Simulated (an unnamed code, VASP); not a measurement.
# Ag2O: VASP beside the unnamed code, part 2 of 2

One calculation is typed for both programs; each brings its own data sets. How far apart do they land? The cell is taken from a series of runs on this material, whose earlier steps may have relaxed, scaled, displaced or heated it; both programs get it as it stands.

VASP 6.6.1 and the unnamed code.

So far: The starting structure; VASP: relaxation of cell and atoms, PBEsol.

### 3. The unnamed code: relaxation of cell and atoms, PBEsol

Level of this step: the unnamed code beside VASP: Kohn-Sham DFT, plane waves, PBEsol (unnamed code).

The unnamed code runs on its default PAW (the set named soft_2) files.

The same cell, functional, mesh and smearing now go to the unnamed code.

Contents of input.yaml:

```yaml
crystal:
  lattice:
    - [4.73061, 0.0, 0.0]
    - [0.0, 4.73061, 0.0]
    - [0.0, 0.0, 4.73061]
  atoms:
    - { symbol: Ag, position: [0.75, 0.75, 0.75] }
    - { symbol: Ag, position: [0.75, 0.25, 0.25] }
    - { symbol: Ag, position: [0.25, 0.25, 0.75] }
    - { symbol: Ag, position: [0.25, 0.75, 0.25] }
    - { symbol: O, position: [0.0, 0.0, 0.0] }
    - { symbol: O, position: [0.5, 0.5, 0.5] }
kpoints:
  mp_grid: { grid: [6, 6, 6] }
hamiltonian:
  xc: pbesol
scf:
  occupations: { method: gaussian, width: 0.1 }
output:
  forces: true
  stress: true
  eigenvalues: true
basis:
  ecutwfc: 420.0
relax:
  adjacent_minimum: "off"
  f_tol: 0.005
  max_steps: 60
  cell: { stress_tol: 0.03 }
```

On the command line:

```
dft run input.yaml --threads 8 --pin off --max-ram 16384MiB --backend cpu --events-out ev --progress --plain --runs-dir out
```

Numbers of over 12 decimals in the logs are rounded to 6 here.

What it wrote:

```text
Engine: dft, aarch64-unknown-linux-gnu
Pseudopotentials: kind: paw
Pseudopotential: Ag, paw, valence charge 19, recommended cutoff 420 eV (normal), Ag.paw
Pseudopotential: O, paw, valence charge 6, recommended cutoff 420 eV (normal), O.paw
Functional definition: PBEsol
  exchange = pbesol_x
  correlation = pbesol_c
Crystal: 6 atoms, lattice volume = 105.865 Å³
Basis set: ecut = 420 eV, 2103 PW (Γ), exchange–correlation on 64×64×64 points (8 copies of the dense FFT grid, shifted against one another)
Bands: 53, of which v1, the nominal top of the filled ones, is band 44 counted from 1 (43 counted from 0)
Symmetry: 48 space group operations
Space group: Pn-3m (ITA 224), of the structure as read, at distance tolerance 4.7e-5 Å
k-points: 20 of 216
Non-local potential: Ag, projectors of the file, l = 0: 3, l = 1: 2, l = 2: 2, l = 3: 1
Non-local potential: O, projectors of the file, l = 0: 2, l = 1: 2, l = 2: 1
PAW form: soft (Blöchl's): semilocal exchange-correlation on the pseudo side does not see the compensation charge
PAW frozen core: Ag, regenerated for the run's functional, and the local potential with it (the file was generated under x = pbe(κ = 0.804, μ = 0.219515), c = pbe(β = 0.066725))
PAW frozen core: O, regenerated for the run's functional, and the local potential with it (the file was generated under x = pbe(κ = 0.804, μ = 0.219515), c = pbe(β = 0.066725))
PAW one-centre angular grid: Ag, 590 points (default); XC on 64 Gauss nodes
PAW one-centre angular grid: O, 110 points (default); XC on 64 Gauss nodes
Initial density: superposition of atomic densities (neutral atoms: chi_scale 0, normalization atom), corrected by the library's trained network
Initial wavefunctions: pseudopotential atomic-orbital guess
Functional: x = pbesol(κ = 0.804, μ = 0.123457), c = pbesol(β = 0.046)
SCF iter   1: F=—  HF=-31205.870814 eV  |F-HF|=—  |Δ(HF+E_count)|=         —  Δρ=1.66e-2  dr2=2.99e-1  ethr=1.77e-3  ⟨swp⟩=6.0  Hψ=3465  notcnv=0  defer=5
preconditioner: auto → Resta (q_TF=auto, 2.646 Å⁻¹)  ε∞=8.3  [insulator: Δε(μ)=0.272 eV  Ē_g=10.030 eV  σ=0.100 eV  W_gap=0.78  n_scr=26 (ndim 8)  ℏωp=27.0 eV  f_vac=0.036  D(μ)=0.22/eV (n_scr^D=0)  ε∞_Penn≈8.3]
SCF iter   2: F=—  HF=-31205.805132 eV  |F-HF|=—  |Δ(HF+E_count)|=   6.57e-2  Δρ=3.58e-3  dr2=9.85e-3  ethr=3.39e-4  ⟨swp⟩=2.0  Hψ=1903  notcnv=0  defer=46
SCF iter   3: F=—  HF=-31205.803301 eV  |F-HF|=—  |Δ(HF+E_count)|=   1.83e-3  Δρ=1.45e-3  dr2=2.90e-3  ethr=1.12e-5  ⟨swp⟩=2.0  Hψ=1565  notcnv=0  defer=46
SCF iter   4: F=—  HF=-31205.803031 eV  |F-HF|=—  |Δ(HF+E_count)|=   2.70e-4  Δρ=8.19e-4  dr2=1.03e-3  ethr=3.30e-6  ⟨swp⟩=1.1  Hψ=1010  notcnv=0  defer=46
SCF iter   5: F=—  HF=-31205.802896 eV  |F-HF|=—  |Δ(HF+E_count)|=   1.35e-4  Δρ=2.10e-4  dr2=6.29e-5  ethr=1.17e-6  ⟨swp⟩=2.5  Hψ=1482  notcnv=0  defer=46
SCF iter   6: F=—  HF=-31205.802779 eV  |F-HF|=—  |Δ(HF+E_count)|=   1.17e-4  Δρ=5.72e-5  dr2=3.33e-6  ethr=7.14e-8  ⟨swp⟩=2.0  Hψ=1485  notcnv=0  defer=46
SCF iter   7: F=-31205.802780 eV  HF=-31205.802780 eV  |F-HF|=3.76e-8  |Δ(HF+E_count)|=   3.68e-7  Δρ=5.84e-6  dr2=3.30e-8  ethr=1.14e-10  ⟨swp⟩=8.1  Hψ=4997  notcnv=0
SCF 1 converged in 7 iterations: F = -31205.802780 eV  dr2 = 3.30e-8
  greatest PAW one-centre occupation: 1.001 electrons in one spin orbital (limit 2), on the Ag atom at site 2 (counted from 0), in its partial waves of l = 0
relax step   1: F+E_penalty+E_count = -31205.80277962 eV  Δ(F+E_penalty+E_count) = +0.000e0 eV  max|allowed force component| = 3.469e-18 eV/Å  Δτ_max = 0.0000 Å  P = -1.281 GPa  Ω = 105.865 Å³  (7 SCF iters, dr2 threshold 1.00e-7 eV, accepted)
[...]
relax step   2: F+E_penalty+E_count = -31205.81109918 eV  Δ(F+E_penalty+E_count) = -8.320e-3 eV  max|allowed force component| = 3.469e-17 eV/Å  Δτ_max = 0.0000 Å  P = -0.246 GPa  Ω = 104.599 Å³  energy of the carried Pulay correction = +2.241e-3 eV  (6 SCF iters, dr2 threshold 6.00e-7 eV, accepted)
[...]
relax step   3: F+E_penalty+E_count = -31205.81184697 eV  Δ(F+E_penalty+E_count) = -7.478e-4 eV  max|allowed force component| = 4.549e-17 eV/Å  Δτ_max = 0.0000 Å  P = +0.008 GPa  Ω = 104.304 Å³  energy of the carried Pulay correction = +2.768e-3 eV  (5 SCF iters, dr2 threshold 1.51e-7 eV, accepted)
[...]
relax step   4: F+E_penalty+E_count = -31205.80944438 eV  Δ(F+E_penalty+E_count) = +2.403e-3 eV  max|allowed force component| = 4.549e-17 eV/Å  Δτ_max = 0.0000 Å  P = -0.029 GPa  Ω = 104.304 Å³  stress off target by 2.93e-2 GPa  SCF on the basis re-selected at this cell (its energy is not comparable with the rows above)  (6 SCF iters)
basis re-selected at this cell: Δ(F+E_penalty+E_count) = +2.403e-3 eV, ΔP = -0.037 GPa vs the last step (what re-selecting the basis moved, of the pressure what is left beyond the Pulay correction that the steps carried, after the strain that the cell walked since its last selection, with what the two solves' SCF thresholds leave and, on support functions, any second-order correction that the steps lacked; it is no m [...]
SCF converged after 6 iterations
Free energy (F): -31205.809444 eV
Harris-Foulkes:  -31205.809444 eV  (|F-HF|=7.28e-12)
Internal energy: -31205.808356 eV  (E = F + TS)
E sigma→0 (E₀):  -31205.808900 eV
Entropy (-TS):   -0.001088 eV (-0.181 meV/atom)
Fermi energy:    10.997918 eV
--- Per-component energies (eV) ---
  E_band       = -1333.380997
  E_kinetic    = 2453.357785
  E_local      = -11591.989140  (includes V_loc(G=0)·N_el)
  E_nonlocal   = 433.291499
  E_hartree    = 5103.558861
  E_xc         = -873.562053
  E_vxc        = -1115.253393  (∫ρ·V_xc dr)
  E_paw        = -15645.484415  (= ΣΔE_a)
  E_vpaw       = -1719.911788  (= ΣTr[D̂ρ^β])
  E_aug_tail   = 0.006148  (compensation charges beyond the density's cutoff)
  E_ewald      = -11086.348573
  E_core_change = 1.361532  (= ΣΔE_core)
  E_smearing   = -0.001088  (= −TS)
  E_closure    = 0.000000  (closes the sum)
  Σ components = -31205.809444   (vs F -31205.809444, Δ=0.00e0)
--- Forces (eV/Å), atoms counted from 1 ---
  atom   1  Ag    -0.00000000     0.00000000    -0.00000000
  atom   2  Ag    -0.00000000     0.00000000    -0.00000000
  atom   3  Ag    -0.00000000    -0.00000000    -0.00000000
  atom   4  Ag    -0.00000000    -0.00000000    -0.00000000
  atom   5  O     -0.00000000    -0.00000000    -0.00000000
  atom   6  O      0.00000000     0.00000000     0.00000000
  max |Σ_I F_I| component: 4.63e-18 eV/Å
--- Stress (GPa, compression-positive) ---
       -0.029335      -0.000000      -0.000000
       -0.000000      -0.029335       0.000000
       -0.000000       0.000000      -0.029335
  P = ⅓ Tr σ = -0.0293 GPa (-0.293 kbar)
--- Band table (eV; the first three rows and the last of 20) ---
  k-point 0: bands = [... 40 lower, 8.3090, 10.9304, 10.9388, 10.9388, 10.9388, 12.8095, 12.8095, 18.1809, ... 5 higher]
  k-point 1: bands = [... 40 lower, 8.4096, 10.1687, 10.8502, 10.8502, 11.2533, 13.1999, 13.4327, 17.6194, ... 5 higher]
  k-point 2: bands = [... 40 lower, 8.9731, 9.0485, 10.6204, 10.6204, 12.0402, 13.6654, 14.2064, 17.1601, ... 5 higher]
  k-point 19: bands = [... 40 lower, 9.1894, 10.2354, 10.2354, 10.2354, 13.3639, 13.3639, 13.3639, 15.7779, ... 5 higher]
--- Relaxed structure (3 steps of the walk, 3 accepted, 1 SCFs on fresh bases) ---
  F+E_penalty+E_count = -31205.80944438 eV   max|allowed force component| = 4.549e-17 eV/Å   (the final SCF, on the basis selected at the relaxed cell)
  cell:  # Å, volume = 104.3035 Å³
    - [4.707240, 0, 0]
    - [0.0, 4.707240, 0.0]
    - [0.0, 0.0, 4.707240]
  atoms:
    - { symbol: Ag, position: [0.75, 0.75, 0.75] }
    - { symbol: Ag, position: [0.75, 0.250000, 0.250000] }
    - { symbol: Ag, position: [0.250000, 0.250000, 0.75] }
    - { symbol: Ag, position: [0.250000, 0.75, 0.250000] }
    - { symbol: O, position: [0, 0, 0] }
    - { symbol: O, position: [0.500000, 0.500000, 0.500000] }
```

The job ended after 3.2 s (8 threads of Arm Neoverse V2, shared host; peak memory 0.55 GiB).

### 4. Side by side

Known differences besides the potentials themselves: the data sets hold 88 valence electrons in the unnamed code (on its default PAW (the set named soft_2) files) and 56 in VASP; the cutoff is 420 eV in the unnamed code and 600 eV in VASP; the unnamed code makes its cores anew for this functional, VASP keeps those of its PBE data sets; the unnamed code adds a Pulay correction to the stress that steers its cell, VASP none. Total energies have different zeros and are not compared.

The two programs side by side:

```csv
quantity,unnamed code,VASP,difference
volume (Å³),104.30,103.99,+0.30 %
"edge a after relaxation, in the typed setting (Å)",4.707,4.702,+0.10 %
```

Our record labels this cell a metal in the unnamed code alone; each run is judged by its own test, so with a small gap or wide smearing the label says little about the levels.

### 5. What came out

```
difference in volume (relaxation of cell and atoms, PBEsol) : 0.30 %
```

The difference in volume is 0.30 % (relaxation of cell and atoms, PBEsol), within the 1.2 % picked in this series as the mark of a large difference, as far as the stopping tolerances let one tell. The data sets hold unlike numbers of valence electrons (88 in the unnamed code and 56 in VASP), so part of the differences may come from the potentials. How closely two codes agree says nothing of how well the functional describes the real material.

[Lines on the potential files, build, host, timing and source positions are cut from VASP's logs without a mark.]

[Logs are printed without paths, hosts, clocks, repeated set-up lines and the standing remarks that a program may print on its own settings, such as how far it seeks lower states.]

[Hosts, paths, dates, database ids (printed as entryN), source tags and the programs' standing remarks are cut or masked in the printed files.]

[VASP runs that did not converge can be left out without a line of their own.]
